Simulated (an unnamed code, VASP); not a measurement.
# AlP in two plane-wave programs, part 3 of 3

One calculation is typed for both programs; each brings its own data sets. How far apart do they land? The cell is taken from a series of runs on this material, whose earlier steps may have relaxed, scaled, displaced or heated it; both programs get it as it stands.

VASP 6.6.1 and the unnamed code.

So far: Set-up; the unnamed code: zone-centre phonons, LDA, pair 1; VASP: zone-centre phonons, LDA, pair 1; Side by side.

### Step 5. The unnamed code: zone-centre phonons, LDA, pair 2

Level of this step: the unnamed code beside VASP: Kohn-Sham DFT, plane waves, LDA (unnamed code).

Second derivatives magnify differences that forces hide, and they need a tight electronic threshold. The cell compared in this pair holds 40.84 Å³, against 40.49 Å³ for the pair before.

The cell is taken from a series of runs on this material, whose earlier steps may have relaxed, scaled, displaced or heated it; both programs get it as it stands.

Input file input.yaml:

```yaml
crystal:
  lattice:
    - [0.0, 2.7712879916, 2.6589286261]
    - [2.7712879916, 0.0, 2.6589286261]
    - [2.7712879916, 2.7712879916, 0.0]
  atoms:
    - { symbol: Al, position: [0.0, 0.0, 0.0] }
    - { symbol: P, position: [0.75, 0.75, 0.75] }
kpoints:
  mp_grid: { grid: [12, 12, 12] }
hamiltonian:
  xc: lda
  pseudopotentials: { kind: paw, paw: { folder: soft_1 }, xc_functional: pbe }
scf:
  occupations: { method: fixed }
output:
  eigenvalues: true
phonons:
  method: dfpt
  dielectric: true
  rigid_motions: translations
```

On the command line:

```console
dft run input.yaml --threads 4 --pin off --max-ram 10240MiB --backend cpu --events-out ev --progress --plain --runs-dir out
```

Numbers of over 12 decimals in the logs are rounded to 6 here.

Log:

```text
[...]
Crystal: 2 atoms, lattice volume = 40.841 Å³
Basis set: ecut = 420 eV, 829 PW (Γ), exchange–correlation on 54×54×54 points (8 copies of the dense FFT grid, shifted against one another)
Bands: 8, of which v1, the nominal top of the filled ones, is band 4 counted from 1 (3 counted from 0)
Symmetry: 8 space group operations
k-points: 868 of 1728 (irreducible under 1 space group operation, time reversal used)
[...]
optical modes at Γ + LO–TO along q̂ = [1.0000, 0.0000, 0.0000]:
      ω (cm⁻¹)  modes    IR ((D/Å)²/amu)
[...]
optical modes at Γ + LO–TO along q̂ = [0.0000, 1.0000, 0.0000]:
      ω (cm⁻¹)  modes    IR ((D/Å)²/amu)
[...]
431.46      1             8.3617
        487.59      1             8.3617
  optical modes at Γ + LO–TO along q̂ = [0.0000, 0.0000, 1.0000]:
      ω (cm⁻¹)  modes    IR ((D/Å)²/amu)
        431.46      2            16.7233
        476.66      1             7.2688
[key lines of the parts left out:]
SCF converged after 8 iterations
Free energy (F): -1240.028783 eV
Fermi energy:    4.943384 eV
```

Wall time 37 s (4 threads of Intel Xeon Platinum 8488C (Sapphire Rapids), shared host); peak memory 1.2 GiB.

### Step 6. VASP: zone-centre phonons, LDA, pair 2

The same cell, functional (in two slightly different forms) and mesh now go to VASP, with its own data sets.

Input file INCAR:

```
SYSTEM = AlP
PREC = Accurate
ENCUT = 500
EDIFF = 1E-08
NELM = 120
ISMEAR = 0
SIGMA = 0.01
LREAL = .FALSE.
ALGO = Normal
GGA = CA
NBANDS = 10
LORBIT = 11
LWAVE = .FALSE.
LCHARG = .FALSE.
ISIF = 2
IBRION = 8
LEPSILON = .TRUE.
LASPH = .TRUE.
GGA_COMPAT = .FALSE.
EFERMI = MIDGAP
KPAR = 2
```

Input file POSCAR:

```
AlP
1.0
    0.0000000000      2.7712879916      2.6589286261
    2.7712879916      0.0000000000      2.6589286261
    2.7712879916      2.7712879916      0.0000000000
Al P
1 1
Direct
    0.0000000000      0.0000000000      0.0000000000
    0.7500000000      0.7500000000      0.7500000000
```

Input file KPOINTS:

```
Automatic mesh
0
Gamma
12 12 12
0 0 0
```

Potentials, in the order of the species: Al and P (LDA family, release 64).

On the command line:

```console
mpirun -np 2 vasp_std
```

Log:

```text
[... set-up lines as in an earlier step ...]
 entering main loop
       N       E                     dE             d eps       ncg     rms          rms(c)
DAV:   1     0.103899670590E+02    0.10390E+02   -0.31010E+03  3316   0.592E+02
DAV:   2    -0.109667794759E+02   -0.21357E+02   -0.20412E+02  4290   0.905E+01
DAV:   3    -0.118233194228E+02   -0.85654E+00   -0.85513E+00  4040   0.182E+01
DAV:   4    -0.118301174888E+02   -0.67981E-02   -0.67973E-02  4018   0.197E+00
[...]
DAV:  11    -0.114012276851E+02   -0.20332E-05   -0.42099E-06  3812   0.119E-02    0.115E-02
DAV:  12    -0.114012274950E+02    0.19012E-06   -0.13158E-06  3644   0.497E-03    0.224E-03
DAV:  13    -0.114012274863E+02    0.86934E-08   -0.54477E-08  3694   0.131E-03
   1 F= -.11401227E+02 E0= -.11401227E+02  d E =0.000000E+00
 Linear response reoptimize wavefunctions to high precision
DAV:   1    -0.114012274853E+02    0.93053E-09   -0.38935E-09  3676   0.332E-04
DAV:   2    -0.114012274854E+02   -0.21089E-10   -0.38835E-11  1868   0.468E-05
 Linear response G [H, r] |phi>, progress :
  Direction:   1
[...]
RMM:  12    -0.497920772297E-01    0.50178E-08    0.39878E-09 12163   0.304E-06    0.600E-07
 first order change of Fermi-energy   0.46577E-04
 force on displaced ion       2 direction 1 :  -9.893  -0.000  -0.000
 Born effective charge ion    2 direction 1 :  -2.282   0.000   0.000
 Linear response progress:
  Degree of freedom:   4/  4
       N       E                     dE             d eps       ncg     rms          rms(c)
RMM:   1    -0.497259059663E-01   -0.49726E-01    0.39268E-02 13106   0.147E+00
RMM:   2    -0.487381130969E-01    0.98779E-03   -0.10168E-03  8688   0.212E-01    0.109E-01
RMM:   3    -0.489811757277E-01   -0.24306E-03   -0.12361E-04  8972   0.553E-02    0.586E-02
RMM:   4    -0.494092575938E-01   -0.42808E-03   -0.84070E-05  8995   0.419E-02    0.133E-02
[...]
RMM:   8    -0.494024538658E-01    0.86933E-06   -0.11222E-09  9658   0.187E-04    0.115E-04
RMM:   9    -0.494022038883E-01    0.24998E-06   -0.71338E-10  9523   0.599E-05    0.133E-05
RMM:  10    -0.494021950949E-01    0.87934E-08   -0.78933E-09 10038   0.132E-05    0.998E-06
 first order change of Fermi-energy   0.57253E-03
 force on displaced ion       2 direction 3 :  -0.000  -0.000  -9.628
 Born effective charge ion    2 direction 3 :   0.000   0.000  -2.129
 Born effective charges drift removed
 Linear response finished
```

OUTCAR, selected parts (step 6):

```text
  Total       -0.6114077     -0.6114077      0.0099069      0.0000000      0.0000000      0.0000000
  in kB      -23.9850993    -23.9850993      0.3886420      0.0000000      0.0000000      0.0000000
  external PRESSURE =     -15.8605189 kB  Pullay stress =       0.0000000 kB

 POSITION                                       TOTAL-FORCE (eV/Angst)
 -----------------------------------------------------------------------------------
      0.00000      0.00000      0.00000        -0.000000     -0.000000      0.000000
      4.15693      4.15693      3.98839         0.000000      0.000000     -0.000000
 -----------------------------------------------------------------------------------
    total drift:                                0.000002      0.000002      0.000005

 MACROSCOPIC STATIC DIELECTRIC TENSOR (including local field effects in DFT)
 ------------------------------------------------------
           8.487655     0.000000    -0.000000
           0.000000     8.487655    -0.000000
           0.000000     0.000000     8.274895
 ------------------------------------------------------

 MACROSCOPIC STATIC DIELECTRIC TENSOR IONIC CONTRIBUTION
 ------------------------------------------------------
           2.331136    -0.000000     0.000000
          -0.000000     2.331136     0.000000
           0.000000     0.000000     2.083562
 ------------------------------------------------------

[... 1 part as in an earlier step ...]

[... 1 further part left out ...]
```

### Step 7. Side by side

The two programs side by side:

| quantity | unnamed code | VASP | difference |
| --- | --- | --- | --- |
| ε∞ xx | 8.47 | 8.49 | -0.26 % |
| ε∞ yy | 8.47 | 8.49 | -0.26 % |
| ε∞ zz | 8.25 | 8.27 | -0.30 % |
| Born charge of Al1 (mean of the diagonal) (e) | 2.23 | 2.23 | 0.00 |
| Born charge of P2 (mean of the diagonal) (e) | -2.23 | -2.23 | 0.00 |
| optical mode 1 (cm⁻¹) | 425.7 | 426.1 | -0.11 % |
| optical mode 2 to 3 (cm⁻¹) | 431.5 | 432.0 | -0.12 % |

Modes are paired by rising frequency, not by their patterns, so a pair may set unlike modes beside each other; they are those without the splitting of longitudinal modes.

### Step 8. Summary of results

```
r.m.s. difference of the optical zone-centre modes, each program's sorted by frequency (zone-centre phonons, LDA, pair 1) : 0.54 cm⁻¹
r.m.s. difference of the optical zone-centre modes, each program's sorted by frequency (zone-centre phonons, LDA, pair 2) : 0.50 cm⁻¹
```

What this shows: The r.m.s. difference of the optical zone-centre modes, each program's sorted by frequency is 0.54 cm⁻¹ (zone-centre phonons, LDA, pair 1). Such differences can come from data sets, numerical settings and the points named under the comparisons, not from the functional's error against experiment.

[Lines on the potential files, build, host, timing and source positions are cut from VASP's logs without a mark.]

[Logs are printed without paths, hosts, clocks, repeated set-up lines and the standing remarks that a program may print on its own settings, such as how far it seeks lower states.]

[Hosts, paths, dates, database ids (printed as entryN), source tags and the programs' standing remarks are cut or masked in the printed files.]

[VASP runs that did not converge can be left out without a line of their own.]
